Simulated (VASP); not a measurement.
# SmClO: what each functional gives, and what it costs, part 4 of 12

Aim: the band gap of SmClO at many levels of theory on one cell, with the cost of each. The start is a cell from a database of measured crystal structures.

VASP 6.6.1, plane waves and PAW; the level of theory is named at each step.

Still holding for the runs below: DFT+U on an f shell has many metastable occupations, and no search among them was made.

So far. Step 2 (Magnetic order: ferromagnetic): The run ends ferromagnetic with a largest moment of 4.92 μB, and the mesh shows a gap of 2.21 eV. Step 3 (Magnetic order: antiferromagnetic within the cell): The energy lies +0.3 meV an atom from the first pattern. The run ends antiferromagnetic with a largest moment of 4.92 μB, and the mesh shows a gap of 2.28 eV.

The database entry behind the starting cell differs from later determinations by our own check (rounded inner coordinates), so it need not match the best structure at ambient conditions.

## Step 4: Magnetic order: antiferromagnetic, q = (0, 0, 1/2)

Level of this step: PBEsol, DFT+U (Sm f 6 eV), spin-polarised from an antiferromagnetic start; plane waves and PAW (Sm, Cl, O) (VASP).

System of this step: SmClO. The structure is tetragonal, space group P4/nmm (No. 129). Conventional cell: a = 3.982 Å, b = 3.982 Å, c = 6.721 Å, α = 90.00°, β = 90.00°, γ = 90.00°. Nearest to Sm lie 4 O at 2.30 Å and 6 Cl at 3.09 to 3.63 Å and 4 Sm at 3.63 Å. Nearest to Cl lie 6 Sm at 3.09 to 3.63 Å. Nearest to O lie 4 Sm at 2.30 Å. Farther neighbours and most contacts between anions are not listed.

Next, a pattern with opposite moments, which needs a doubled cell; q is given in the reciprocal vectors of the primitive cell.

The input, INCAR:

```
SYSTEM = SmClO
PREC = Accurate
ENCUT = 520
EDIFF = 1E-06
NELM = 150
ISMEAR = -1
SIGMA = 0.05
LREAL = .FALSE.
ALGO = Normal
GGA = PS
NBANDS = 77
ISPIN = 2
MAGMOM = 5 -5 5 -5 0 0 0 0 0 0 0 0
LDAU = .TRUE.
LDAUTYPE = 2
LDAUL = 3 -1 -1
LDAUU = 6 0 0
LDAUJ = 0 0 0
LDAUPRINT = 1
LASPH = .TRUE.
LMAXMIX = 6
AMIX = 0.2
BMIX = 1E-04
AMIX_MAG = 0.8
BMIX_MAG = 1E-04
LORBIT = 11
LWAVE = .FALSE.
LCHARG = .FALSE.
KPAR = 8
ISIF = 2
```

The input, POSCAR:

```
SmClO
1.0
    3.9820000000      0.0000000000      0.0000000000
    0.0000000000      3.9820000000      0.0000000000
    0.0000000000      0.0000000000     13.4420000000
Sm Cl O
4 4 4
Direct
    0.0000000000      0.5000000000      0.0850000000
    0.0000000000      0.5000000000      0.5850000000
    0.5000000000      0.0000000000      0.4150000000
    0.5000000000      0.0000000000      0.9150000000
    0.0000000000      0.5000000000      0.3150000000
    0.0000000000      0.5000000000      0.8150000000
    0.5000000000      0.0000000000      0.1850000000
    0.5000000000      0.0000000000      0.6850000000
    0.0000000000      0.0000000000      0.0000000000
    0.0000000000      0.0000000000      0.5000000000
    0.5000000000      0.5000000000      0.0000000000
    0.5000000000      0.5000000000      0.5000000000
```

The input, KPOINTS:

```
Automatic mesh
0
Gamma
6 6 2
0 0 0
```

Potentials, in the order of the species: Sm, Cl and O (PBE family, release 64).

Command:

```bash
$ mpirun -np 8 vasp_std
```

Log:

```text
[banner, memory and clock lines left out]
running    8 mpi-ranks, on    1 nodes
 distrk:  each k-point on    1 cores,    8 groups
 distr:  one band on    1 cores,    1 groups

 POSCAR found type information on POSCAR SmClO
 POSCAR found :  3 types and      12 ions
 [... a notice as in an earlier step ...]

 [... a notice as in an earlier step ...]

 LDA part: xc-table for (Slater+PW92), standard interpolation
 POSCAR, INCAR and KPOINTS ok, starting setup
 FFT: planning ... GRIDC
 FFT: planning ... GRID_SOFT
 FFT: planning ... GRID
 WAVECAR not read
 entering main loop
       N       E                     dE             d eps       ncg     rms          rms(c)
DAV:   1     0.189214857434E+04    0.18921E+04   -0.31958E+04  9197   0.613E+03
DAV:   2     0.685759649562E+03   -0.12064E+04   -0.10912E+04  9754   0.140E+03
DAV:   3     0.151076513132E+03   -0.53468E+03   -0.44973E+03  8593   0.415E+02
DAV:   4    -0.291164084170E+02   -0.18019E+03   -0.16198E+03 10279   0.240E+02
DAV:   5    -0.720102433101E+02   -0.42894E+02   -0.41501E+02 12086   0.136E+02    0.428E+02
DAV:   6    -0.814392056015E+02   -0.94290E+01   -0.81542E+01 12263   0.970E+01    0.386E+02
DAV:   7    -0.901257590725E+02   -0.86866E+01   -0.31061E+01 12304   0.115E+02    0.265E+02
DAV:   8    -0.923873600155E+02   -0.22616E+01   -0.23485E+01 12305   0.542E+01    0.213E+02
DAV:   9    -0.930527376280E+02   -0.66538E+00   -0.10425E+01 12320   0.225E+01    0.106E+02
DAV:  10    -0.942214716511E+02   -0.11687E+01   -0.16301E+00 12240   0.291E+01    0.678E+01
DAV:  11    -0.956388777110E+02   -0.14174E+01   -0.13267E+00 12256   0.651E+01    0.423E+01
DAV:  12    -0.966346029936E+02   -0.99573E+00   -0.40599E+00 12312   0.352E+01    0.532E+01
DAV:  13    -0.968743459064E+02   -0.23974E+00   -0.25055E+00 12320   0.164E+01    0.176E+01
DAV:  14    -0.969558500470E+02   -0.81504E-01   -0.91294E-01 12304   0.700E+00    0.273E+01
DAV:  15    -0.969675181812E+02   -0.11668E-01   -0.27114E-01 12320   0.444E+00    0.196E+01
DAV:  16    -0.969779871619E+02   -0.10469E-01   -0.82011E-02 12280   0.241E+00    0.794E+00
DAV:  17    -0.969716114243E+02    0.63757E-02   -0.29606E-02 12320   0.150E+00    0.123E+01
DAV:  18    -0.969690179203E+02    0.25935E-02   -0.38648E-02 12296   0.148E+00    0.187E+01
DAV:  19    -0.969690308079E+02   -0.12888E-04   -0.14363E-02 12304   0.971E-01    0.585E+00
DAV:  20    -0.969689903507E+02    0.40457E-04   -0.77883E-03 12240   0.186E+00    0.759E-01
DAV:  21    -0.969696033983E+02   -0.61305E-03   -0.11847E-02 12296   0.972E-01    0.256E+00
DAV:  22    -0.969697046972E+02   -0.10130E-03   -0.50421E-03 12296   0.504E-01    0.119E+00
DAV:  23    -0.969697608738E+02   -0.56177E-04   -0.12892E-03 12320   0.238E-01    0.523E-01
DAV:  24    -0.969697924061E+02   -0.31532E-04   -0.76747E-04 12272   0.248E-01    0.784E-01
DAV:  25    -0.969698233405E+02   -0.30934E-04   -0.40999E-04 12320   0.149E-01    0.143E-01
DAV:  26    -0.969698333436E+02   -0.10003E-04   -0.16768E-04 12312   0.926E-02    0.294E-01
DAV:  27    -0.969698392217E+02   -0.58781E-05   -0.52545E-05 12320   0.462E-02    0.363E-01
DAV:  28    -0.969698403091E+02   -0.10874E-05   -0.25050E-05 11720   0.406E-02    0.360E-01
DAV:  29    -0.969698409218E+02   -0.61271E-06   -0.24272E-05 11432   0.324E-02    0.267E-01
DAV:  30    -0.969698410669E+02   -0.14503E-06   -0.95856E-06  9520   0.266E-02
   1 F= -.96969841E+02 E0= -.96969841E+02  d E =-.176890E-09  mag=    -0.0000
```

The job ended after 3.6 min (8 MPI ranks of Intel Xeon 6975P-C (Granite Rapids), shared host; peak memory 5.4 GiB).

Parts of OUTCAR (step 4):

```text
  LATTYP: Found a simple tetragonal cell.
 ALAT       =     3.9820000000
 C/A-ratio  =     3.3756906077

 Found     20 irreducible k-points:

   k-points           NKPTS =     20   k-points in BZ     NKDIM =     20   number of bands    NBANDS=     77

   dimension x,y,z NGX =    30 NGY =   30 NGZ =  100
   dimension x,y,z NGXF=    60 NGYF=   60 NGZF=  200

   ENCUT  =  520.0 eV  38.22 Ry    6.18 a.u.   7.40  7.40 24.99*2*pi/ulx,y,z

   NELECT =     116.0000    total number of electrons

atom =   1  type =  1  l = 3

 onsite density matrix

spin component  1

  0.9933 -0.0000  0.0011  0.0000  0.0000  0.0000  0.0000
 -0.0000  0.9936  0.0000  0.0000 -0.0000 -0.0000  0.0000
  0.0011  0.0000  0.9930 -0.0000  0.0000  0.0000  0.0000
  0.0000  0.0000 -0.0000  0.0248  0.0000 -0.0000  0.0000
  0.0000 -0.0000  0.0000  0.0000  0.9930 -0.0000 -0.0011
  0.0000 -0.0000  0.0000 -0.0000 -0.0000  0.0368  0.0000
  0.0000  0.0000  0.0000  0.0000 -0.0011  0.0000  0.9933

spin component  2

  0.0088  0.0000  0.0013 -0.0000  0.0000 -0.0000  0.0000
  0.0000  0.0069 -0.0000 -0.0000  0.0000 -0.0000 -0.0000
  0.0013 -0.0000  0.0052  0.0000  0.0000 -0.0000  0.0000
 -0.0000 -0.0000  0.0000  0.0119  0.0000  0.0000 -0.0000
  0.0000  0.0000  0.0000  0.0000  0.0052  0.0000 -0.0013
 -0.0000 -0.0000 -0.0000  0.0000  0.0000  0.0200 -0.0000
  0.0000 -0.0000  0.0000 -0.0000 -0.0013 -0.0000  0.0088

 occupancies and eigenvectors

  o =  0.0048  v =  0.0000  0.0000  0.0000  0.0000  0.0000  0.0000  0.0000  0.0000  0.0000 -0.0000  0.0000  0.9536 -0.0000  0.3009      0.0000  0.0000  0.0000  0.0000  0.0000  0.0000  0.0000  0.0000  0.0000  0.0000  0.0000  0.0000  0.0000  0.0000
  o =  0.0048  v =  0.0000  0.0000  0.0000  0.0000  0.0000  0.0000  0.0000 -0.3009  0.0000  0.9536 -0.0000  0.0000 -0.0000  0.0000      0.0000  0.0000  0.0000  0.0000  0.0000  0.0000  0.0000  0.0000  0.0000  0.0000  0.0000  0.0000  0.0000  0.0000
  o =  0.0069  v =  0.0000  0.0000  0.0000  0.0000  0.0000  0.0000  0.0000  0.0000 -1.0000  0.0000 -0.0000 -0.0000  0.0000  0.0000      0.0000  0.0000  0.0000  0.0000  0.0000  0.0000  0.0000  0.0000  0.0000  0.0000  0.0000  0.0000  0.0000  0.0000
  o =  0.0092  v =  0.0000  0.0000  0.0000  0.0000  0.0000  0.0000  0.0000  0.0000 -0.0000  0.0000  0.0000  0.3009 -0.0000 -0.9536      0.0000  0.0000  0.0000  0.0000  0.0000  0.0000  0.0000  0.0000  0.0000  0.0000  0.0000  0.0000  0.0000  0.0000
  o =  0.0092  v =  0.0000  0.0000  0.0000  0.0000  0.0000  0.0000  0.0000 -0.9536  0.0000 -0.3009  0.0000 -0.0000  0.0000 -0.0000      0.0000  0.0000  0.0000  0.0000  0.0000  0.0000  0.0000  0.0000  0.0000  0.0000  0.0000  0.0000  0.0000  0.0000
  o =  0.0119  v =  0.0000  0.0000  0.0000  0.0000  0.0000  0.0000  0.0000  0.0000  0.0000 -0.0000 -1.0000  0.0000  0.0000 -0.0000      0.0000  0.0000  0.0000  0.0000  0.0000  0.0000  0.0000  0.0000  0.0000  0.0000  0.0000  0.0000  0.0000  0.0000
  o =  0.0200  v =  0.0000  0.0000  0.0000  0.0000  0.0000  0.0000  0.0000  0.0000 -0.0000  0.0000  0.0000  0.0000  1.0000 -0.0000      0.0000  0.0000  0.0000  0.0000  0.0000  0.0000  0.0000  0.0000  0.0000  0.0000  0.0000  0.0000  0.0000  0.0000
  o =  0.0248  v =  0.0000  0.0000  0.0000 -1.0000  0.0000 -0.0000  0.0000  0.0000  0.0000  0.0000  0.0000  0.0000  0.0000  0.0000      0.0000  0.0000  0.0000  0.0000  0.0000  0.0000  0.0000  0.0000  0.0000  0.0000  0.0000  0.0000  0.0000  0.0000
  o =  0.0368  v = -0.0000 -0.0000 -0.0000 -0.0000  0.0000  1.0000  0.0000  0.0000  0.0000  0.0000  0.0000  0.0000  0.0000  0.0000      0.0000  0.0000  0.0000  0.0000  0.0000  0.0000  0.0000  0.0000  0.0000  0.0000  0.0000  0.0000  0.0000  0.0000
  o =  0.9921  v = -0.0000  0.0000  0.0000  0.0000  0.7455 -0.0000  0.6665  0.0000  0.0000  0.0000  0.0000  0.0000  0.0000  0.0000      0.0000  0.0000  0.0000  0.0000  0.0000  0.0000  0.0000  0.0000  0.0000  0.0000  0.0000  0.0000  0.0000  0.0000
  o =  0.9921  v = -0.6665  0.0000  0.7455 -0.0000 -0.0000 -0.0000 -0.0000  0.0000  0.0000  0.0000  0.0000  0.0000  0.0000  0.0000      0.0000  0.0000  0.0000  0.0000  0.0000  0.0000  0.0000  0.0000  0.0000  0.0000  0.0000  0.0000  0.0000  0.0000
  o =  0.9936  v =  0.0000  1.0000  0.0000  0.0000  0.0000  0.0000 -0.0000  0.0000  0.0000  0.0000  0.0000  0.0000  0.0000  0.0000      0.0000  0.0000  0.0000  0.0000  0.0000  0.0000  0.0000  0.0000  0.0000  0.0000  0.0000  0.0000  0.0000  0.0000
  o =  0.9943  v = -0.0000 -0.0000 -0.0000  0.0000  0.6665 -0.0000 -0.7455  0.0000  0.0000  0.0000  0.0000  0.0000  0.0000  0.0000      0.0000  0.0000  0.0000  0.0000  0.0000  0.0000  0.0000  0.0000  0.0000  0.0000  0.0000  0.0000  0.0000  0.0000
  o =  0.9943  v =  0.7455 -0.0000  0.6665  0.0000  0.0000  0.0000 -0.0000  0.0000  0.0000  0.0000  0.0000  0.0000  0.0000  0.0000      0.0000  0.0000  0.0000  0.0000  0.0000  0.0000  0.0000  0.0000  0.0000  0.0000  0.0000  0.0000  0.0000  0.0000

atom =   2  type =  1  l = 3

 onsite density matrix

spin component  1

  0.0088  0.0000  0.0013  0.0000 -0.0000  0.0000  0.0000
  0.0000  0.0069  0.0000  0.0000  0.0000  0.0000 -0.0000
  0.0013  0.0000  0.0052 -0.0000 -0.0000  0.0000  0.0000
  0.0000  0.0000 -0.0000  0.0119 -0.0000 -0.0000 -0.0000
 -0.0000  0.0000 -0.0000 -0.0000  0.0052 -0.0000 -0.0013
  0.0000  0.0000  0.0000 -0.0000 -0.0000  0.0200  0.0000
  0.0000 -0.0000  0.0000 -0.0000 -0.0013  0.0000  0.0088

[...]
o =  0.9943  v =  0.0000  0.0000  0.0000  0.0000  0.0000  0.0000  0.0000 -0.7455  0.0000 -0.6665 -0.0000 -0.0000 -0.0000 -0.0000      0.0000  0.0000  0.0000  0.0000  0.0000  0.0000  0.0000  0.0000  0.0000  0.0000  0.0000  0.0000  0.0000  0.0000
  o =  0.9943  v =  0.0000  0.0000  0.0000  0.0000  0.0000  0.0000  0.0000  0.0000 -0.0000 -0.0000 -0.0000 -0.6665  0.0000  0.7455      0.0000  0.0000  0.0000  0.0000  0.0000  0.0000  0.0000  0.0000  0.0000  0.0000  0.0000  0.0000  0.0000  0.0000

 E-fermi :   3.3380

 spin component 1
 k-point     1 :       0.0000    0.0000    0.0000
  band No.  band energies     occupation
    ...
     54       1.6687      1.00000
     55       2.0764      1.00000
     56       2.0764      1.00000
     57       2.2395      1.00000
     58       2.2395      1.00000
     59       4.5305      0.00000
     60       4.5672      0.00000
     61       4.7288      0.00000
     62       4.7872      0.00000
     63       6.7903      0.00000
    ...

 k-point     2 :       0.1667    0.0000    0.0000
  band No.  band energies     occupation
    ...
     54       1.8741      1.00000
     55       1.8885      1.00000
     56       1.9061      1.00000
     57       2.0598      1.00000
     58       2.1598      1.00000
     59       4.5362      0.00000
     60       4.5991      0.00000
     61       4.7991      0.00000
     62       4.8316      0.00000
     63       7.0642      0.00000
    ...

 k-point     3 :       0.3333    0.0000    0.0000
  band No.  band energies     occupation
    ...
     54       1.5293      1.00000
     55       1.6031      1.00000
     56       1.8931      1.00000
     57       1.9586      1.00000
     58       2.0580      1.00000
     59       4.5587      0.00000
     60       4.6306      0.00000
     61       4.9133      0.00000
     62       4.9169      0.00000
     63       7.0802      0.00000
    ...

 k-point     4 :       0.5000    0.0000    0.0000
  band No.  band energies     occupation
    ...
     54       1.2585      1.00000
     55       1.5790      1.00000
     56       1.5790      1.00000
     57       1.8561      1.00000
     58       1.8561      1.00000
     59       4.6030      0.00000
     60       4.6030      0.00000
     61       4.9674      0.00000
     62       4.9674      0.00000
     63       7.1240      0.00000
    ...

  Total       -1.3039278     -1.3039278     -0.5853637      0.0000000      0.0000000      0.0000000
  in kB       -9.8016172     -9.8016172     -4.4001754      0.0000000      0.0000000      0.0000000
  external PRESSURE =      -8.0011366 kB  Pullay stress =       0.0000000 kB

  energy-cutoff  :      520.00
  volume of cell :      213.14
      direct lattice vectors                 reciprocal lattice vectors
     3.982000000  0.000000000  0.000000000     0.251130085  0.000000000  0.000000000
     0.000000000  3.982000000  0.000000000     0.000000000  0.251130085  0.000000000
     0.000000000  0.000000000 13.442000000     0.000000000  0.000000000  0.074393691

 POSITION                                       TOTAL-FORCE (eV/Angst)
 -----------------------------------------------------------------------------------
      0.00000      1.99100      1.14257        -0.000000      0.000000      0.440714
      0.00000      1.99100      7.86357        -0.000000      0.000000      0.440714
      1.99100      0.00000      5.57843         0.000000     -0.000000     -0.440714
      1.99100      0.00000     12.29943         0.000000     -0.000000     -0.440714
      0.00000      1.99100      4.23423         0.000000      0.000000     -0.075936
      0.00000      1.99100     10.95523         0.000000      0.000000     -0.075936
      1.99100      0.00000      2.48677        -0.000000     -0.000000      0.075936
      1.99100      0.00000      9.20777         0.000000     -0.000000      0.075936
      0.00000      0.00000      0.00000        -0.000000      0.000000      0.000000
      0.00000      0.00000      6.72100        -0.000000      0.000000      0.000000
      1.99100      1.99100      0.00000        -0.000000     -0.000000      0.000000
      1.99100      1.99100      6.72100         0.000000      0.000000      0.000000
 -----------------------------------------------------------------------------------
    total drift:                                0.000000      0.000000      0.000000

  FREE ENERGIE OF THE ION-ELECTRON SYSTEM (eV)
  ---------------------------------------------------
  free  energy   TOTEN  =       -96.9698410669 eV

  energy  without entropy=      -96.9698410667  energy(sigma->0) =      -96.96984107

 total charge
# of ion       s       p       d       f       tot
--------------------------------------------------
    1        2.023   5.642   0.581   5.085  13.332
    2        2.023   5.642   0.581   5.085  13.332
    3        2.023   5.642   0.581   5.085  13.332
    4        2.023   5.642   0.581   5.085  13.332
    5        1.586   3.529   0.000   0.000   5.115
    6        1.586   3.529   0.000   0.000   5.115
    7        1.586   3.529   0.000   0.000   5.115
    8        1.586   3.529   0.000   0.000   5.115
    9        1.559   3.479   0.000   0.000   5.038
   10        1.559   3.479   0.000   0.000   5.038
   11        1.559   3.479   0.000   0.000   5.038
   12        1.559   3.479   0.000   0.000   5.038
--------------------------------------------------
tot         20.669  50.600   2.325  20.341  93.936

 magnetization (x)
# of ion       s       p       d       f       tot
--------------------------------------------------
    1       -0.013  -0.078   0.052   4.956   4.917
    2        0.013   0.078  -0.052  -4.956  -4.917
    3       -0.013  -0.078   0.052   4.956   4.917
    4        0.013   0.078  -0.052  -4.956  -4.917
    5       -0.001  -0.017   0.000   0.000  -0.018
    6        0.001   0.017   0.000   0.000   0.018
    7       -0.001  -0.017   0.000   0.000  -0.018
    8        0.001   0.017   0.000   0.000   0.018
    9        0.000   0.000   0.000   0.000   0.000
   10        0.000   0.000   0.000   0.000   0.000
   11        0.000   0.000   0.000   0.000   0.000
   12        0.000   0.000   0.000   0.000   0.000
--------------------------------------------------
tot          0.000   0.000   0.000  -0.000  -0.000

[... 2 parts as in an earlier step ...]

[... 6 further parts left out ...]
```

Numbers from this step:

| Item | Value |
| --- | --- |
| electronic steps | 30 |
| electrons | 116 |
| bands | 77 |
| irreducible k points | 20 |
| free energy (TOTEN) | -96.9698 eV |
| Fermi energy | 3.338 eV |
| pressure | -0.8001 GPa |
| conduction bottom at k | 0, 0, 0.5 |
| gap on the k-mesh | 2.291 eV |
| least direct gap on the k-mesh | 2.291 eV |

Spin moment in the PAW sphere by atom:

| atom | spin moment in the PAW sphere (μB) |
| --- | --- |
| Sm1 | 4.92 |
| Sm2 | -4.92 |
| Sm3 | 4.92 |
| Sm4 | -4.92 |
| Cl5 | -0.02 |
| Cl6 | 0.02 |
| Cl7 | -0.02 |
| Cl8 | 0.02 |
| O9 | 0.00 |
| O10 | 0.00 |
| O11 | 0.00 |
| O12 | 0.00 |

Force by atom:

```csv
atom,x (eV/Å),y (eV/Å),z (eV/Å),size
Sm1,0.000,0.000,0.441,0.441
Sm2,0.000,0.000,0.441,0.441
Sm3,0.000,0.000,-0.441,0.441
Sm4,0.000,0.000,-0.441,0.441
Cl5,0.000,0.000,-0.076,0.076
Cl6,0.000,0.000,-0.076,0.076
Cl7,0.000,0.000,0.076,0.076
Cl8,0.000,0.000,0.076,0.076
O9,0.000,0.000,0.000,0.000
O10,0.000,0.000,0.000,0.000
O11,0.000,0.000,0.000,0.000
O12,0.000,0.000,0.000,0.000
```

The energy lies +0.2 meV an atom from the first pattern. The run ends antiferromagnetic with a largest moment of 4.92 μB, and the mesh shows a gap of 2.29 eV.

(Continued in part 5 of 12.)

[Lines on the potential files, build, host, timing and source positions are cut from VASP's logs without a mark.]

[Logs are printed without paths, hosts, clocks, repeated set-up lines and the standing remarks that a program may print on its own settings, such as how far it seeks lower states.]

[Hosts, paths, dates, database ids (printed as entryN), source tags and the programs' standing remarks are cut or masked in the printed files.]

[A measured line is paired with the nearest computed mode of its activity, which favours agreement.]

[In band tables of VASP the shares of atoms and orbitals are scaled to a sum of 1 inside the atoms' spheres.]
